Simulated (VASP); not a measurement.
# YZn (Pm-3m) in VASP: notebook, part 2 of 2

VASP 6.6.1. The steps go on from the part before.

### 5 Single point, PBEsol

This run uses another cell than the first one, of 24.25 Å³/atom.

Contents of INCAR:

```
SYSTEM = YZn
PREC = Accurate ; ENCUT = 520
EDIFF = 1E-6 ; ISMEAR = -1
SIGMA = 0.05 ; LREAL = .FALSE.
LASPH = .TRUE. ; NELM = 60
ALGO = Normal ; ISIF = 2
LWAVE = .FALSE. ; LCHARG = .FALSE.
GGA = PS ; NBANDS = 18
```

Contents of KPOINTS:

```
regular mesh
0
G
  7 7 7
  0 0 0
```

Contents of POSCAR:

```
YZn
1.0
    3.6468633138      0.0000000000      0.0000000000
    0.0000000000      3.6468633138      0.0000000000
    0.0000000000      0.0000000000      3.6468633138
Y Zn
1 1
Direct
    0.0000000000      0.0000000000      0.0000000000
    0.5000000000      0.5000000000      0.5000000000
```

Potentials or basis: VASP PAW PBE potentials, release 64 (Y_sv, Zn).

Run with:

```sh
$ cat potpaw_PBE.64/Y_sv/POTCAR potpaw_PBE.64/Zn/POTCAR > POTCAR
$ mpirun -np 1 vasp_std > vasp.out
```

OUTCAR:

```text
SYSTEM = YZn
   PREC = Accurate
   ENCUT = 520
   EDIFF = 1E-6
   ISMEAR = -1
   LREAL = .FALSE.
   LASPH = .TRUE.
   NELM = 60
   ISIF = 2
   GGA = PS

 ion  position               nearest neighbor table
   1  0.000  0.000  0.000-   2 3.16   2 3.16   2 3.16   2 3.16   2 3.16   2 3.16   2 3.16   2 3.16

   2  0.500  0.500  0.500-   1 3.16   1 3.16   1 3.16   1 3.16   1 3.16   1 3.16   1 3.16   1 3.16

  LATTYP: Found a simple cubic cell.
 ALAT       =     3.6468633138

  Lattice vectors:

 A1 = (   3.6468633138,   0.0000000000,   0.0000000000)
 A2 = (   0.0000000000,   3.6468633138,   0.0000000000)
 A3 = (   0.0000000000,   0.0000000000,   3.6468633138)

Analysis of symmetry for initial positions (statically):
=====================================================================
 Subroutine PRICEL returns:
 Original cell was already a primitive cell.

 Routine SETGRP: Setting up the symmetry group for a
 simple cubic supercell.

 Subroutine GETGRP returns: Found 48 space group operations
 (whereof 48 operations were pure point group operations)
 out of a pool of 48 trial point group operations.
[... 154 lines left out ...]
  free energy    TOTEN  =        -9.05072087 eV

  energy without entropy =       -9.03198292  energy(sigma->0) =       -9.04135189

 E-fermi :   2.6948     XC(G=0): -10.2094

 val. band max:        2.6939439072   @ k =   0.1429   0.1429   0.0000
 cond. band min:       2.7028687168   @ k =   0.0000   0.0000   0.0000
 fundamental gap:      0.0089248096
 Fermi energy:         2.6947813391

 k-point     1 :       0.0000    0.0000    0.0000
  band No.  band energies     occupation
      1     -40.1282      2.00000
      2     -20.0038      2.00000
      3     -20.0038      2.00000
      4     -20.0038      2.00000
      5      -4.2140      2.00000
      6      -4.2140      2.00000
[... 397 lines left out ...]
      5      -4.1548      2.00000
      6      -4.1410      2.00000
[... 10 lines left out ...]
     17       8.9196      0.00000
     18       8.9196      0.00000

------------------------ aborting loop because EDIFF is reached ----------------------------------------

  FORCE on cell =-STRESS in cart. coord.  units (eV):
  Direction    XX          YY          ZZ          XY          YZ          ZX
  --------------------------------------------------------------------------------------
  -------------------------------------------------------------------------------------
  Total       -1.7371082     -1.7371082     -1.7371082     -0.0000000      0.0000000     -0.0000000
  in kB      -57.3824363    -57.3824363    -57.3824363     -0.0000000      0.0000000     -0.0000000
  external PRESSURE =     -57.3824363 kB  Pullay stress =       0.0000000 kB

 VOLUME and BASIS-vectors are now :
 -----------------------------------------------------------------------------
  energy-cutoff  :      520.00
  volume of cell :       48.50
      direct lattice vectors                 reciprocal lattice vectors
     3.646863314  0.000000000  0.000000000     0.274208248  0.000000000  0.000000000
     0.000000000  3.646863314  0.000000000     0.000000000  0.274208248  0.000000000
     0.000000000  0.000000000  3.646863314     0.000000000  0.000000000  0.274208248

 POSITION                                       TOTAL-FORCE (eV/Angst)
 -----------------------------------------------------------------------------------
      0.00000      0.00000      0.00000         0.000000      0.000000      0.000000
      1.82343      1.82343      1.82343         0.000000      0.000000      0.000000
 -----------------------------------------------------------------------------------
    total drift:                                0.000000      0.000000      0.000000

  FREE ENERGIE OF THE ION-ELECTRON SYSTEM (eV)
  ---------------------------------------------------
  free  energy   TOTEN  =        -9.0507208746 eV

  energy  without entropy=       -9.0319829153  energy(sigma->0) =       -9.04135189
```

OSZICAR:

```text
N       E                     dE             d eps       ncg     rms          rms(c)
DAV:   1     0.118464911339E+03    0.11846E+03   -0.11659E+04   720   0.147E+03
DAV:   2    -0.356175394647E+01   -0.12203E+03   -0.11883E+03   754   0.318E+02
DAV:   3    -0.946571711000E+01   -0.59040E+01   -0.58123E+01   952   0.657E+01
DAV:   4    -0.958727077155E+01   -0.12155E+00   -0.12119E+00   954   0.747E+00
DAV:   5    -0.958914831291E+01   -0.18775E-02   -0.18761E-02   940   0.717E-01    0.263E+01
DAV:   6    -0.912988197001E+01    0.45927E+00   -0.11014E+00   906   0.129E+01    0.163E+01
DAV:   7    -0.907192154031E+01    0.57960E-01   -0.68241E-01   974   0.557E+00    0.352E+00
DAV:   8    -0.905493215215E+01    0.16989E-01   -0.10074E-01   930   0.352E+00    0.793E-01
DAV:   9    -0.905081774172E+01    0.41144E-02   -0.29502E-02   790   0.134E+00    0.156E-01
DAV:  10    -0.905073498249E+01    0.82759E-04   -0.19944E-03   780   0.258E-01    0.669E-02
DAV:  11    -0.905072041014E+01    0.14572E-04   -0.14901E-04   946   0.835E-02    0.217E-02
DAV:  12    -0.905072173236E+01   -0.13222E-05   -0.59080E-06   804   0.175E-02    0.191E-02
DAV:  13    -0.905072087458E+01    0.85779E-06   -0.22281E-06   692   0.964E-03
   1 F= -.90507209E+01 E0= -.90413519E+01  d E =-.187380E-01
```

stdout:

```text
POSCAR found type information on POSCAR Y Zn
 POSCAR found :  2 types and       2 ions
 scaLAPACK will be used
 -----------------------------------------------------------------------------
|                                                                             |
|                                                                             |
|     You enforced a specific xc type in the INCAR file but a different       |
|     I HOPE YOU KNOW WHAT YOU ARE DOING!                                     |
|                                                                             |
 -----------------------------------------------------------------------------

 LDA part: xc-table for (Slater+PW92), standard interpolation
 POSCAR, INCAR and KPOINTS ok, starting setup
 FFT: planning ... GRIDC
 FFT: planning ... GRID_SOFT
 FFT: planning ... GRID
 WAVECAR not read
 entering main loop
```

Run time: 8.4 s. Hardware: 1 thread of Intel Xeon 6975P-C (Granite Rapids), shared host; peak memory 0.18 GiB.

Results:

* Free energy: -9.0507 eV
* Pressure: -5.7 GPa
* Band gap on the k mesh: zero (an odd number of electrons rules out a gap without spin polarisation)

Caveat: the cell stands under tension; the PAW data sets were made with another functional, which shifts forces and pressure a little.

### 6 Single point, PBEsol

This run uses another cell than the first one, of 24.81 Å³/atom.

Contents of INCAR:

```
PREC = Accurate
ENCUT = 520
EDIFF = 1E-6
ISMEAR = -1
SIGMA = 0.05
LREAL = False
LASPH = True
NELM = 80
ALGO = Normal
ISIF = 2
LWAVE = False
LCHARG = False
GGA = PS
NBANDS = 18
```

Contents of KPOINTS:

```
regular mesh
0
Gamma
  7 7 7
```

Contents of POSCAR:

```
YZn
1.0
    3.6749172110      0.0000000000      0.0000000000
    0.0000000000      3.6749172110      0.0000000000
    0.0000000000      0.0000000000      3.6749172110
Y Zn
1 1
Direct
    0.0000000000      0.0000000000      0.0000000000
    0.5000000000      0.5000000000      0.5000000000
```

Potentials or basis: VASP PAW PBE potentials, release 64 (Y_sv, Zn).

Run with:

```sh
$ cat potpaw_PBE.64/Y_sv/POTCAR potpaw_PBE.64/Zn/POTCAR > POTCAR
$ mpirun -np 1 vasp_std > vasp.out
```

OUTCAR:

```text
PREC = Accurate
   ENCUT = 520
   EDIFF = 1E-6
   ISMEAR = -1
   LREAL = False
   LASPH = True
   NELM = 80
   ISIF = 2
   GGA = PS

 ion  position               nearest neighbor table
   1  0.000  0.000  0.000-   2 3.18   2 3.18   2 3.18   2 3.18   2 3.18   2 3.18   2 3.18   2 3.18

   2  0.500  0.500  0.500-   1 3.18   1 3.18   1 3.18   1 3.18   1 3.18   1 3.18   1 3.18   1 3.18

  LATTYP: Found a simple cubic cell.
 ALAT       =     3.6749172110

  Lattice vectors:

 A1 = (   3.6749172110,   0.0000000000,   0.0000000000)
 A2 = (   0.0000000000,   3.6749172110,   0.0000000000)
 A3 = (   0.0000000000,   0.0000000000,   3.6749172110)

Analysis of symmetry for initial positions (statically):
=====================================================================
 Subroutine PRICEL returns:
 Original cell was already a primitive cell.

 Routine SETGRP: Setting up the symmetry group for a
 simple cubic supercell.

 Subroutine GETGRP returns: Found 48 space group operations
 (whereof 48 operations were pure point group operations)
 out of a pool of 48 trial point group operations.

The static configuration has the point symmetry O_h .

Analysis of symmetry for dynamics (positions and initial velocities):
=====================================================================
 Subroutine PRICEL returns:
 Original cell was already a primitive cell.

 Routine SETGRP: Setting up the symmetry group for a
 simple cubic supercell.

 Subroutine GETGRP returns: Found 48 space group operations
 (whereof 48 operations were pure point group operations)
 out of a pool of 48 trial point group operations.

The dynamic configuration has the point symmetry O_h .

 Subroutine INISYM returns: Found 48 space group operations
 (whereof 48 operations are pure point group operations),
 and found     1 'primitive' translations

[... 104 lines left out ...]
   ISMEAR =    -1;   SIGMA  =   0.05  broadening in eV -4-tet -1-fermi 0-gaus
   EFERMI_NEDOS =   21; number of points for ismear=-14 and -15
   IALGO  =     38    algorithm
   IMIX   =      4    mixing-type and parameters
     AMIX     =   0.40;   BMIX     =  1.00
     AMIX_MAG =   1.60;   BMIX_MAG =  1.00
  volume/ion in A,a.u.               =      24.81       167.46
  Fermi-wavevector in a.u.,A,eV,Ry     =   1.266883  2.394062 21.837253  1.604993
  Thomas-Fermi vector in A             =   2.400060
   LORBIT       =      0    0 simple, 1 ext, 2 COOP (PROOUT), +10 PAW based schemes
   GGA     = PS    functional components
   LHFCALC =     F    Hartree Fock is set to
   AEXX    =    0.0000 exact exchange contribution
   IVDW    =     0    specifies the selected vdW correction
   LEPSILON=     F    determine dielectric tensor
   LRPA    =     F    only Hartree local field effects (RPA)
 non-spin polarized calculation
  energy-cutoff  :      520.00
  volume of cell :       49.63
 maximum number of plane-waves:      1357
 NGX is ok and might be reduce to    28
   NGX = 13   NGY = 13   NGZ = 13

 number of electron      23.0000001 magnetization

 Free energy of the ion-electron system (eV)
  ---------------------------------------------------
  ext. energy  EPLUGINS =         0.00000000
  ---------------------------------------------------
  free energy    TOTEN  =        -9.00699856 eV

  energy without entropy =       -8.98828762  energy(sigma->0) =       -8.99764309

 E-fermi :   2.5856     XC(G=0): -10.1095

 val. band max:        2.5702355499   @ k =   0.1429   0.1429   0.0000
 cond. band min:       2.5866152794   @ k =   0.1429   0.1429   0.0000
 fundamental gap:      0.0163797295
 Fermi energy:         2.5855612925

 k-point     1 :       0.0000    0.0000    0.0000
  band No.  band energies     occupation
      1     -40.3125      2.00000
      2     -20.1893      2.00000
      3     -20.1893      2.00000
      4     -20.1893      2.00000
      5      -4.2943      2.00000
      6      -4.2943      2.00000
[... 397 lines left out ...]
      5      -4.2421      2.00000
      6      -4.2293      2.00000
[... 10 lines left out ...]
     17       8.6408      0.00000
     18       8.6408      0.00000

------------------------ aborting loop because EDIFF is reached ----------------------------------------

  FORCE on cell =-STRESS in cart. coord.  units (eV):
  Direction    XX          YY          ZZ          XY          YZ          ZX
  --------------------------------------------------------------------------------------
  -------------------------------------------------------------------------------------
  Total       -2.0668159     -2.0668159     -2.0668159     -0.0000000      0.0000000     -0.0000000
  in kB      -66.7220980    -66.7220980    -66.7220980     -0.0000000      0.0000000     -0.0000000
  external PRESSURE =     -66.7220980 kB  Pullay stress =       0.0000000 kB

 VOLUME and BASIS-vectors are now :
 -----------------------------------------------------------------------------
  energy-cutoff  :      520.00
  volume of cell :       49.63
      direct lattice vectors                 reciprocal lattice vectors
     3.674917211  0.000000000  0.000000000     0.272114974  0.000000000  0.000000000
     0.000000000  3.674917211  0.000000000     0.000000000  0.272114974  0.000000000
     0.000000000  0.000000000  3.674917211     0.000000000  0.000000000  0.272114974

 POSITION                                       TOTAL-FORCE (eV/Angst)
 -----------------------------------------------------------------------------------
      0.00000      0.00000      0.00000         0.000000      0.000000      0.000000
      1.83746      1.83746      1.83746         0.000000      0.000000      0.000000
 -----------------------------------------------------------------------------------
    total drift:                                0.000000      0.000000      0.000000

  FREE ENERGIE OF THE ION-ELECTRON SYSTEM (eV)
  ---------------------------------------------------
  free  energy   TOTEN  =        -9.0069985612 eV

  energy  without entropy=       -8.9882876236  energy(sigma->0) =       -8.99764309
```

stdout:

```text
POSCAR found type information on POSCAR Y Zn
 POSCAR found :  2 types and       2 ions
 scaLAPACK will be used
 -----------------------------------------------------------------------------
|                                                                             |
|                                                                             |
|     You enforced a specific xc type in the INCAR file but a different       |
|     I HOPE YOU KNOW WHAT YOU ARE DOING!                                     |
|                                                                             |
 -----------------------------------------------------------------------------

 LDA part: xc-table for (Slater+PW92), standard interpolation
 POSCAR, INCAR and KPOINTS ok, starting setup
 FFT: planning ... GRIDC
 FFT: planning ... GRID_SOFT
 FFT: planning ... GRID
 WAVECAR not read
 entering main loop
```

Wall time 9 s (1 thread of Intel Xeon 6975P-C (Granite Rapids), shared host); peak memory 0.17 GiB.

Results:

```
Free energy            : -9.0070 eV
Pressure               : -6.7 GPa
Band gap on the k mesh : zero (an odd number of electrons rules out a gap without spin polarisation)
```

Caveat: the cell stands under tension; the PAW data sets were made with another functional, which shifts forces and pressure a little.

### 7 The runs side by side

```tsv
cell	gap on the mesh (eV)	pressure (GPa)
a = 3.560 Å, 2 atoms	none	-2.1
a = 3.589 Å, 2 atoms	none	-3.5
a = 3.618 Å, 2 atoms	none	-4.7
a = 3.647 Å, 2 atoms	none	-5.7
a = 3.675 Å, 2 atoms	none	-6.7
```

Alike in all rows: task single point; level PBEsol; potentials or basis VASP PAW PBE potentials, release 64 (Y_sv, Zn); no spin polarisation; k mesh 7 × 7 × 7; cutoff (eV) 520; smearing fermi-dirac 0.05 eV.

Caveats: the PAW data sets were made with another functional, which shifts forces and pressure a little; the cell stands under tension (at least some runs).

Absolute energies hang on the potentials; compare differences alone.

The gap in the log of VASP goes by the Fermi energy; the results here count the filled bands.